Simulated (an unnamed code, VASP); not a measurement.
# SnO2 (Cassiterite) in two plane-wave programs

One calculation is typed for both programs; each brings its own data sets. How far apart do they land? The structure shown is the end of the unnamed-code relaxation below.

Calculated with the unnamed code; plane waves, with VASP 6.6.1 beside it; r2SCAN.

### 1. The starting structure

Symmetry: P4_2/mnm, No. 136, tetragonal system. Conventional cell: a = 4.837 Å, b = 4.837 Å, c = 3.221 Å, α = 90.00°, β = 90.00°, γ = 90.00°. Nearest to Sn lie 6 O at 2.08 to 2.10 Å. Nearest to O lie 3 Sn at 2.08 to 2.10 Å. Farther neighbours and most contacts between anions are not listed.

### 2. The unnamed code: relaxation, r2SCAN

The unnamed code runs on its PAW soft_1 files.

This run makes the geometry at which the two programs are then compared.

Input file input.yaml:

```yaml
crystal:
  lattice:
    - [4.8208988151, 0.0, 0.0]
    - [0.0, 4.8208988151, 0.0]
    - [0.0, 0.0, 3.2421448208]
  atoms:
    - { symbol: Sn, position: [0.0, 0.0, 0.0] }
    - { symbol: Sn, position: [0.5, 0.5, 0.5] }
    - { symbol: O, position: [0.3059045337, 0.3059045337, 0.0] }
    - { symbol: O, position: [0.1940954663, 0.8059045337, 0.5] }
    - { symbol: O, position: [0.6940954663, 0.6940954663, 0.0] }
    - { symbol: O, position: [0.8059045337, 0.1940954663, 0.5] }
kpoints:
  mp_grid: { grid: [6, 6, 8] }
hamiltonian:
  xc: r2scan
  pseudopotentials: { kind: paw, paw: { folder: soft_1 } }
scf:
  occupations: { method: gaussian, width: 0.02 }
output:
  forces: true
  stress: true
  eigenvalues: true
basis:
  ecutwfc: 600.0
relax:
  adjacent_minimum: "off"
  f_tol: 0.001
  max_steps: 60
  cell: { stress_tol: 0.02, fix: [volume] }
```

Command:

```console
$ dft run input.yaml --threads 4 --pin off --max-ram 9216MiB --backend cpu --events-out ev --progress --plain --runs-dir out
```

Numbers of over 12 decimals in the logs are rounded to 6 here.

What it wrote:

```text
Engine: dft, x86_64-unknown-linux-gnu
Pseudopotentials: kind: paw
Pseudopotential: Sn, paw, valence charge 14, recommended cutoff 500 eV (meta_gga), soft_1/Sn.paw
Pseudopotential: O, paw, valence charge 6, recommended cutoff 500 eV (meta_gga), soft_1/O.paw
Functional definition: r2SCAN
  parameter k0 = 0.174
  parameter k1 = 0.065
  parameter a1 = 4.9479
  exchange = r2scan_x(k0 = k0, k1 = k1, a1 = a1)
  correlation = r2scan_c
Crystal: 6 atoms, lattice volume = 75.351 Å³
Basis set: ecut = 600 eV, 2537 PW (Γ), exchange–correlation on 160×160×108 points (64 copies of the dense FFT grid, shifted against one another)
Bands: 32, of which v1, the nominal top of the filled ones, is band 26 counted from 1 (25 counted from 0)
Symmetry: 16 space group operations
Space group: P42/mnm (ITA 136), of the structure as read, at distance tolerance 4.2e-5 Å
k-points: 50 of 288
Non-local potential: Sn, projectors of the file, l = 0: 2, l = 1: 2, l = 2: 2, l = 3: 1
Non-local potential: O, projectors of the file, l = 0: 2, l = 1: 2, l = 2: 1
PAW form: soft (Blöchl's): semilocal exchange-correlation on the pseudo side does not see the compensation charge
PAW frozen core: Sn, regenerated for the run's functional (the file was generated under x = pbe(κ = 0.804, μ = 0.219515), c = pbe(β = 0.066725))
PAW frozen core: O, regenerated for the run's functional (the file was generated under x = pbe(κ = 0.804, μ = 0.219515), c = pbe(β = 0.066725))
PAW one-centre angular grid: Sn, 590 points (default); XC on 160 Gauss nodes
PAW one-centre angular grid: O, 302 points (default); XC on 160 Gauss nodes
Initial density: superposition of atomic densities (chi_scale 0.1, normalization cell, long waves kept (reshape's long-wave potential 0.00 eV rms))
Initial wavefunctions: pseudopotential atomic-orbital guess
Functional: x = r2scan, c = r2scan; τ floored in thin density (d = 2e-4 eV/Å³)
SCF iter   1: F=—  HF=-14352.672854 eV  |F-HF|=—  |Δ(HF+E_count)|=         —  Δρ=7.88e-2  dr2=3.68e0  dr2_τ=4.52e-1  ethr=3.10e-3  ⟨swp⟩=6.1  Hψ=7517  notcnv=0
preconditioner: auto → Resta (q_TF=auto, 2.565 Å⁻¹)  ε∞=3.2  [insulator: Δε(μ)=1.538 eV  Ē_g=20.720 eV  σ=0.020 eV  W_gap=1.00  n_scr=18 (ndim 8)  ℏωp=30.8 eV  f_vac=0.000  D(μ)=0.00/eV (n_scr^D=0)  ε∞_Penn≈3.2]
SCF iter   2: F=—  HF=-14352.363169 eV  |F-HF|=—  |Δ(HF+E_count)|=   3.10e-1  Δρ=3.99e-2  dr2=6.21e-1  dr2_τ=6.19e-2  ethr=3.10e-3  ⟨swp⟩=2.0  Hψ=2999  notcnv=0  defer=91
SCF iter   3: F=—  HF=-14352.497489 eV  |F-HF|=—  |Δ(HF+E_count)|=   1.34e-1  Δρ=1.28e-2  dr2=1.04e-1  dr2_τ=8.16e-3  ethr=1.19e-3  ⟨swp⟩=3.0  Hψ=2815  notcnv=0  defer=91
SCF iter   4: F=—  HF=-14352.505072 eV  |F-HF|=—  |Δ(HF+E_count)|=   7.58e-3  Δρ=2.57e-3  dr2=2.43e-3  dr2_τ=3.91e-4  ethr=2.00e-4  ⟨swp⟩=2.0  Hψ=2352  notcnv=0  defer=91
SCF iter   5: F=—  HF=-14352.506498 eV  |F-HF|=—  |Δ(HF+E_count)|=   1.43e-3  Δρ=6.12e-4  dr2=1.49e-4  dr2_τ=1.64e-5  ethr=4.68e-6  ⟨swp⟩=2.0  Hψ=2265  notcnv=0  defer=91
SCF iter   6: F=—  HF=-14352.506609 eV  |F-HF|=—  |Δ(HF+E_count)|=   1.11e-4  Δρ=8.48e-5  dr2=4.30e-6  dr2_τ=4.69e-7  ethr=2.87e-7  ⟨swp⟩=2.0  Hψ=2146  notcnv=0  defer=91
SCF iter   7: F=—  HF=-14352.506609 eV  |F-HF|=—  |Δ(HF+E_count)|=   6.97e-8  Δρ=8.78e-6  dr2=4.46e-8  dr2_τ=2.73e-9  ethr=1.92e-10  ⟨swp⟩=10.6  Hψ=9020  notcnv=0
SCF iter   8: F=-14352.506609 eV  HF=-14352.506609 eV  |F-HF|=2.86e-10  |Δ(HF+E_count)|=   3.52e-8  Δρ=1.56e-6  dr2=1.66e-9  dr2_τ=9.16e-11  ethr=8.58e-11  ⟨swp⟩=2.0  Hψ=6096  notcnv=0
SCF 1 converged in 8 iterations: F = -14352.506609 eV  dr2 = 1.66e-9
  greatest PAW one-centre occupation: 0.995 electrons in one spin orbital (limit 2), on the Sn atom at site 0 (counted from 0), in its partial waves of l = 2
relax step   1: F+E_penalty+E_count = -14352.50660925 eV  Δ(F+E_penalty+E_count) = +0.000e0 eV  max|allowed force component| = 9.275e-2 eV/Å  Δτ_max = 0.0000 Å  P = -7.709 GPa  Ω = 75.351 Å³  fix = [volume]  reactions: volume -7.709 GPa  (8 SCF iters, dr2 threshold 1.00e-7 eV, accepted)
[...]
relax step   2: F+E_penalty+E_count = -14352.50989394 eV  Δ(F+E_penalty+E_count) = -3.285e-3 eV  max|allowed force component| = 8.509e-2 eV/Å  Δτ_max = 0.0002 Å  P = -7.437 GPa  Ω = 75.351 Å³  energy of the carried Pulay correction = +1.120e-17 eV  fix = [volume]  reactions: volume -7.437 GPa  (4 SCF iters, dr2 threshold 6.00e-7 eV, accepted)
[...]
relax step   3: F+E_penalty+E_count = -14352.51143128 eV  Δ(F+E_penalty+E_count) = -1.537e-3 eV  max|allowed force component| = 2.568e-2 eV/Å  Δτ_max = 0.0078 Å  P = -7.088 GPa  Ω = 75.351 Å³  energy of the carried Pulay correction = +1.120e-17 eV  fix = [volume]  reactions: volume -7.088 GPa  (6 SCF iters, dr2 threshold 4.53e-7 eV, accepted)
[...]
relax step   4: F+E_penalty+E_count = -14352.51156480 eV  Δ(F+E_penalty+E_count) = -1.335e-4 eV  max|allowed force component| = 1.719e-4 eV/Å  Δτ_max = 0.0018 Å  P = -7.147 GPa  Ω = 75.351 Å³  fix = [volume]  reactions: volume -7.147 GPa  (6 SCF iters, dr2 threshold 4.12e-8 eV, accepted)
[...]
relax step   5: F+E_penalty+E_count = -14352.51156967 eV  Δ(F+E_penalty+E_count) = -4.870e-6 eV  max|allowed force component| = 2.367e-4 eV/Å  Δτ_max = 0.0000 Å  P = -7.147 GPa  Ω = 75.351 Å³  fix = [volume]  reactions: volume -7.147 GPa  stress off target by 4.72e-4 GPa on what of the cell is left free  SCF on the basis re-selected at this cell (its energy is not comparable with the rows above)  (4 SCF iters)
basis re-selected at this cell: Δ(F+E_penalty+E_count) = -4.870e-6 eV, ΔP = -0.000 GPa vs the last step (what re-selecting the basis moved, of the pressure what is left beyond the Pulay correction that the steps carried, after the strain that the cell walked since its last selection, with what the two solves' SCF thresholds leave and, on support functions, any second-order correction that the steps lacked; it is no m [...]
SCF converged after 4 iterations
Free energy (F): -14352.511570 eV
Harris-Foulkes:  -14352.511570 eV  (|F-HF|=1.46e-11)
Internal energy: -14352.511570 eV  (E = F + TS)
E sigma→0 (E₀):  -14352.511570 eV
Fermi energy:    9.049636 eV
--- Per-component energies (eV) ---
  E_band       = -191.074109
  E_kinetic    = 1016.641550
  E_local      = -3273.535538  (includes V_loc(G=0)·N_el)
  E_nonlocal   = 496.574028
  E_hartree    = 1484.137028
  E_xc         = -511.597698
  E_vxc        = -574.202937  (∫ρ·V_xc dr)
  E_paw        = -9458.993390  (= ΣΔE_a)
  E_vpaw       = -860.989613  (= ΣTr[D̂ρ^β])
  E_aug_tail   = 0.000849  (compensation charges beyond the density's cutoff)
  E_vtau       = 36.163409  (kinetic-family band-sum trace: ∫τ·v_τ [+ j·A + Jᵃ·Aᵃ] dr)
  E_ewald      = -4107.081275
  E_core_change = 1.342878  (= ΣΔE_core)
  E_smearing   = -0.000000  (= −TS)
  E_closure    = 0.000000  (closes the sum)
  Σ components = -14352.511570   (vs F -14352.511570, Δ=0.00e0)
--- Forces (eV/Å), atoms counted from 1 ---
  atom   1  Sn     0.00000000    -0.00000000    -0.00000000
  atom   2  Sn    -0.00000000    -0.00000000    -0.00000000
  atom   3  O      0.00023669     0.00023669     0.00000000
  atom   4  O     -0.00023669     0.00023669    -0.00000000
  atom   5  O     -0.00023669    -0.00023669    -0.00000000
  atom   6  O      0.00023669    -0.00023669     0.00000000
  max |Σ_I F_I| component: 4.38e-29 eV/Å
--- Stress (GPa, compression-positive) ---
       -7.147431       0.000000       0.000000
        0.000000      -7.147431       0.000000
        0.000000       0.000000      -7.146723
  P = ⅓ Tr σ = -7.1472 GPa (-71.472 kbar)
--- Band table (eV; the first three rows and the last of 50) ---
  k-point 0: bands = [... 22 lower, 7.1680, 7.6116, 7.6116, 8.3548, 9.7445, 14.8697, 15.2573, 15.2573, ... 2 higher]
  k-point 1: bands = [... 22 lower, 6.6203, 7.6422, 7.6422, 8.2344, 10.7097, 15.1687, 15.8986, 15.8986, ... 2 higher]
  k-point 2: bands = [... 22 lower, 5.8526, 7.5444, 7.5444, 7.8917, 12.3361, 15.5911, 17.3292, 17.3292, ... 2 higher]
  k-point 49: bands = [... 22 lower, 7.4250, 7.4250, 7.5398, 7.5398, 13.5183, 13.5183, 17.7555, 17.7555, ... 2 higher]
--- Relaxed structure (4 steps of the walk, 4 accepted, 1 SCFs on fresh bases) ---
  F+E_penalty+E_count = -14352.51156967 eV   max|allowed force component| = 2.367e-4 eV/Å   (the final SCF, on the basis selected at the relaxed cell)
  cell:  # Å, volume = 75.3509 Å³
    - [4.836741, 0.0, 0.0]
    - [0.0, 4.836741, 0.0]
    - [0.0, 0.0, 3.220940]
  atoms:
    - { symbol: Sn, position: [0, 0, 0.0] }
    - { symbol: Sn, position: [0.500000, 0.500000, 0.5] }
    - { symbol: O, position: [0.306813, 0.306813, 0.0] }
    - { symbol: O, position: [0.193187, 0.806813, 0.5] }
    - { symbol: O, position: [0.693187, 0.693187, 0.0] }
    - { symbol: O, position: [0.806813, 0.193187, 0.5] }
```

The job ended after 56 s (4 threads of Intel Xeon at 2.50GHz (Skylake/Cascade Lake), shared host; peak memory 0.69 GiB).

Reading the cycles: dr2 is the Hartree energy of the density residual (eV), the measure of convergence; HF is the Harris–Foulkes estimate of the energy, which meets the free energy F at convergence.

### 3. VASP: single point, r2SCAN

The same cell, functional, mesh and smearing now go to VASP, with its own data sets.

Lines of VASP's logs that name or quote its potential files are left out.

Input file INCAR:

```
SYSTEM = SnO2
PREC = Accurate
ENCUT = 660
EDIFF = 1E-06
NELM = 120
ISMEAR = 0
SIGMA = 0.02
LREAL = .FALSE.
ALGO = Normal
METAGGA = R2SCAN
LASPH = .TRUE.
NBANDS = 32
LORBIT = 11
LWAVE = .FALSE.
LCHARG = .FALSE.
ISIF = 2
GGA_COMPAT = .FALSE.
EFERMI = MIDGAP
LMIXTAU = .TRUE.
KPAR = 2
```

Input file POSCAR:

```
SnO2
1.0
    4.8367414642      0.0000000000      0.0000000000
    0.0000000000      4.8367414642      0.0000000000
    0.0000000000      0.0000000000      3.2209404452
Sn O
2 4
Direct
    0.0000000000      0.0000000000      0.0000000000
    0.5000000000      0.5000000000      0.5000000000
    0.3068126614      0.3068126614      0.0000000000
    0.1931873386      0.8068126614      0.5000000000
    0.6931873386      0.6931873386      0.0000000000
    0.8068126614      0.1931873386      0.5000000000
```

Input file KPOINTS:

```
Automatic mesh
0
Gamma
6 6 8
0 0 0
```

PAW data sets: Sn_d and O (PBE family, release 64).

Command:

```console
$ mpirun -np 2 vasp_std
```

What it wrote:

```text
[banner, memory and clock lines left out]
running    2 mpi-ranks, on    1 nodes
 distrk:  each k-point on    1 cores,    2 groups
 distr:  one band on    1 cores,    1 groups

 POSCAR found type information on POSCAR SnO
 POSCAR found :  2 types and       6 ions
|                                                                             |
|               ----> ADVICE to this user running VASP <----                  |
|                                                                             |
|     You enforced a specific xc type in the INCAR file but a different       |
|     [... a line on the potential file left out ...]
|     I HOPE YOU KNOW WHAT YOU ARE DOING!                                     |
|                                                                             |

 LDA part: xc-table for (None), standard interpolation
 POSCAR, INCAR and KPOINTS ok, starting setup
 FFT: planning ... GRIDC
 FFT: planning ... GRID_SOFT
 FFT: planning ... GRID
 WAVECAR not read
 entering main loop
       N       E                     dE             d eps       ncg     rms          rms(c)
DAV:   1     0.664640558386E+03    0.66464E+03   -0.30527E+04  3448   0.295E+03
DAV:   2     0.104323034324E+02   -0.65421E+03   -0.62905E+03  3576   0.758E+02
DAV:   3    -0.974275966113E+02   -0.10786E+03   -0.10615E+03  3600   0.243E+02
DAV:   4    -0.103201646529E+03   -0.57740E+01   -0.57455E+01  3880   0.610E+01
DAV:   5    -0.103378573859E+03   -0.17693E+00   -0.17686E+00  4048   0.110E+01    0.153E+01
DAV:   6    -0.874586666589E+02    0.15920E+02   -0.14956E+01  4936   0.712E+01    0.665E+00
DAV:   7    -0.834656858061E+02    0.39930E+01   -0.25691E+00  4688   0.154E+01    0.319E+00
DAV:   8    -0.894397584043E+02   -0.59741E+01   -0.16017E+00  3600   0.114E+01    0.215E+00
DAV:   9    -0.846117831875E+02    0.48280E+01   -0.64952E-01  3352   0.714E+00    0.509E-01
DAV:  10    -0.845965596369E+02    0.15224E-01   -0.29347E-01  4016   0.439E+00    0.376E-01
DAV:  11    -0.846051901826E+02   -0.86305E-02   -0.23819E-02  3944   0.151E+00    0.271E-01
DAV:  12    -0.845981048913E+02    0.70853E-02   -0.82542E-03  4824   0.106E+00    0.915E-02
DAV:  13    -0.845615288256E+02    0.36576E-01   -0.11092E-02  3344   0.101E+00    0.592E-02
DAV:  14    -0.846083540481E+02   -0.46825E-01   -0.13936E-02  3504   0.118E+00    0.758E-02
DAV:  15    -0.846087003565E+02   -0.34631E-03   -0.50506E-04  3944   0.236E-01    0.496E-02
DAV:  16    -0.846090319910E+02   -0.33163E-03   -0.12455E-04  3592   0.104E-01    0.360E-02
DAV:  17    -0.846090728577E+02   -0.40867E-04   -0.20762E-05  3960   0.394E-02    0.102E-02
DAV:  18    -0.846091247998E+02   -0.51942E-04   -0.21397E-05  3936   0.611E-02    0.623E-03
DAV:  19    -0.846091221511E+02    0.26486E-05   -0.30454E-06  2968   0.189E-02    0.473E-03
DAV:  20    -0.846091267597E+02   -0.46086E-05   -0.10813E-06  2736   0.102E-02    0.318E-03
DAV:  21    -0.846091275634E+02   -0.80371E-06   -0.33736E-07  2240   0.655E-03
   1 F= -.84609128E+02 E0= -.84609128E+02  d E =0.000000E+00
```

Parts of OUTCAR (step 3):

```text
ion  position               nearest neighbor table
   1  0.000  0.000  0.000-   4 2.08   6 2.08   4 2.08   6 2.08   5 2.10   3 2.10
   2  0.500  0.500  0.500-   3 2.08   5 2.08   3 2.08   5 2.08   4 2.10   6 2.10
   3  0.307  0.307  0.000-   2 2.08   2 2.08   1 2.10
   4  0.193  0.807  0.500-   1 2.08   1 2.08   2 2.10
   5  0.693  0.693  0.000-   2 2.08   2 2.08   1 2.10
   6  0.807  0.193  0.500-   1 2.08   1 2.08   2 2.10

  LATTYP: Found a simple tetragonal cell.
 ALAT       =     4.8367414642
 C/A-ratio  =     0.6659319025

 Subroutine GETGRP returns: Found 16 space group operations
 (whereof  8 operations were pure point group operations)

The static configuration has the point symmetry D_2h.
 The point group associated with its full space group is D_4h.

 Found     50 irreducible k-points:

   k-points           NKPTS =     50   k-points in BZ     NKDIM =     50   number of bands    NBANDS=     32

   dimension x,y,z NGX =    42 NGY =   42 NGZ =   28
   dimension x,y,z NGXF=    84 NGYF=   84 NGZF=   56

   ENCUT  =  660.0 eV  48.51 Ry    6.96 a.u.  10.13 10.13  6.75*2*pi/ulx,y,z

   NELECT =      52.0000    total number of electrons

 k-points in reciprocal lattice and weights: Automatic mesh
   0.00000000  0.00000000  0.00000000       0.003
   0.16666667  0.00000000  0.00000000       0.014
   0.33333333  0.00000000  0.00000000       0.014
   0.50000000  0.00000000  0.00000000       0.007
   0.16666667  0.16666667  0.00000000       0.014
   0.33333333  0.16666667  0.00000000       0.028
   0.50000000  0.16666667  0.00000000       0.014
   0.33333333  0.33333333  0.00000000       0.014
   0.50000000  0.33333333  0.00000000       0.014
[...]
0.50000000  0.33333333  0.50000000       0.014
   0.50000000  0.50000000  0.50000000       0.003

 average (electrostatic) potential at core
       1-105.7235       2-105.7235       3 -72.1462       4 -72.1462       5 -72.1462
       6 -72.1462

 E-fermi :   5.8107

 k-point     1 :       0.0000    0.0000    0.0000
  band No.  band energies     occupation
    ...
     22       3.9047      2.00000
     23       3.9047      2.00000
     24       4.3600      2.00000
     25       4.3600      2.00000
     26       5.1113      2.00000
     27       6.5101      0.00000
     28      11.6115      0.00000
     29      12.0168      0.00000
     30      12.0168      0.00000
     31      16.0235      0.00000
    ...

 k-point     2 :       0.1667    0.0000    0.0000
  band No.  band energies     occupation
    ...
     22       3.8492      2.00000
     23       3.9128      2.00000
     24       3.9311      2.00000
     25       4.3764      2.00000
     26       4.9826      2.00000
     27       7.1800      0.00000
     28      11.3490      0.00000
     29      12.1293      0.00000
     30      12.2553      0.00000
     31      16.2545      0.00000
    ...

 k-point     3 :       0.3333    0.0000    0.0000
  band No.  band energies     occupation
    ...
     22       3.4819      2.00000
     23       3.9331      2.00000
     24       3.9577      2.00000
     25       4.4200      2.00000
     26       4.6951      2.00000
     27       8.4339      0.00000
     28      10.7190      0.00000
     29      12.4569      0.00000
     30      12.6248      0.00000
     31      16.4798      0.00000
    ...

  Total       -3.0456711     -3.0456711     -2.7582972     -0.0000000      0.0000000      0.0000000
  in kB      -64.7597466    -64.7597466    -58.6493488     -0.0000000      0.0000000      0.0000000
  external PRESSURE =     -62.7229474 kB  Pullay stress =       0.0000000 kB

  energy-cutoff  :      660.00
  volume of cell :       75.35
      direct lattice vectors                 reciprocal lattice vectors
     4.836741464  0.000000000  0.000000000     0.206750765  0.000000000  0.000000000
     0.000000000  4.836741464  0.000000000     0.000000000  0.206750765  0.000000000
     0.000000000  0.000000000  3.220940445     0.000000000  0.000000000  0.310468330

 POSITION                                       TOTAL-FORCE (eV/Angst)
 -----------------------------------------------------------------------------------
      0.00000      0.00000      0.00000         0.000000     -0.000000      0.000000
      2.41837      2.41837      1.61047         0.000000     -0.000000      0.000000
      1.48397      1.48397      0.00000        -0.026552     -0.026552      0.000000
      0.93440      3.90234      1.61047         0.026552     -0.026552      0.000000
      3.35277      3.35277      0.00000         0.026552      0.026552      0.000000
      3.90234      0.93440      1.61047        -0.026552      0.026552      0.000000
 -----------------------------------------------------------------------------------
    total drift:                                0.000000      0.000000     -0.000000

  FREE ENERGIE OF THE ION-ELECTRON SYSTEM (eV)
  ---------------------------------------------------
  free  energy   TOTEN  =       -84.6091275634 eV

  energy  without entropy=      -84.6091275634  energy(sigma->0) =      -84.60912756

 total charge
# of ion       s       p       d       tot
------------------------------------------
    1        0.832   1.054  10.341  12.227
    2        0.832   1.054  10.341  12.227
    3        1.558   3.516   0.000   5.074
    4        1.558   3.516   0.000   5.074
    5        1.558   3.516   0.000   5.074
    6        1.558   3.516   0.000   5.074
--------------------------------------------------
tot          7.896  16.171  20.683  44.750

[... 3 further parts left out ...]
```

The run ends at a pressure of -6.27 GPa, with forces up to 0.038 eV/Å.

### 4. Differences

Known differences besides the potentials themselves: VASP keeps PBE cores, the unnamed code makes them for the functional; the cutoff is 600 eV in the unnamed code and 660 eV in VASP; the unnamed code's pressure holds a Pulay correction, VASP's none. Total energies have different zeros and are not compared.

Compared:

```csv
quantity,unnamed code,VASP,difference
pressure (GPa),-7.15,-6.27,-0.87
gap on the k mesh (eV),1.390,1.399,-0.009
```

The largest component of a force difference here is 27 meV/Å. A gap on the mesh is an upper bound, since the band edges may lie between its points.

### 5. Results

| Quantity | Value |
| --- | --- |
| r.m.s. force difference (single point, r2SCAN) | 18 meV/Å |
| difference in pressure (single point, r2SCAN) | -0.87 GPa |

The r.m.s. force difference is 18 meV/Å (single point, r2SCAN), beyond the 12 meV/Å picked in this series as the mark of a large difference. What causes the difference of the single point, r2SCAN pair stays open here. Such differences can come from data sets, numerical settings and the points named under the comparisons, not from the functional's error against experiment.

[Lines on the potential files, build, host, timing and source positions are cut from VASP's logs without a mark.]

[Logs are printed without paths, hosts, clocks, repeated set-up lines and the standing remarks that a program may print on its own settings, such as how far it seeks lower states.]

[Hosts, paths, dates, database ids (printed as entryN), source tags and the programs' standing remarks are cut or masked in the printed files.]

[VASP runs that did not converge can be left out without a line of their own.]
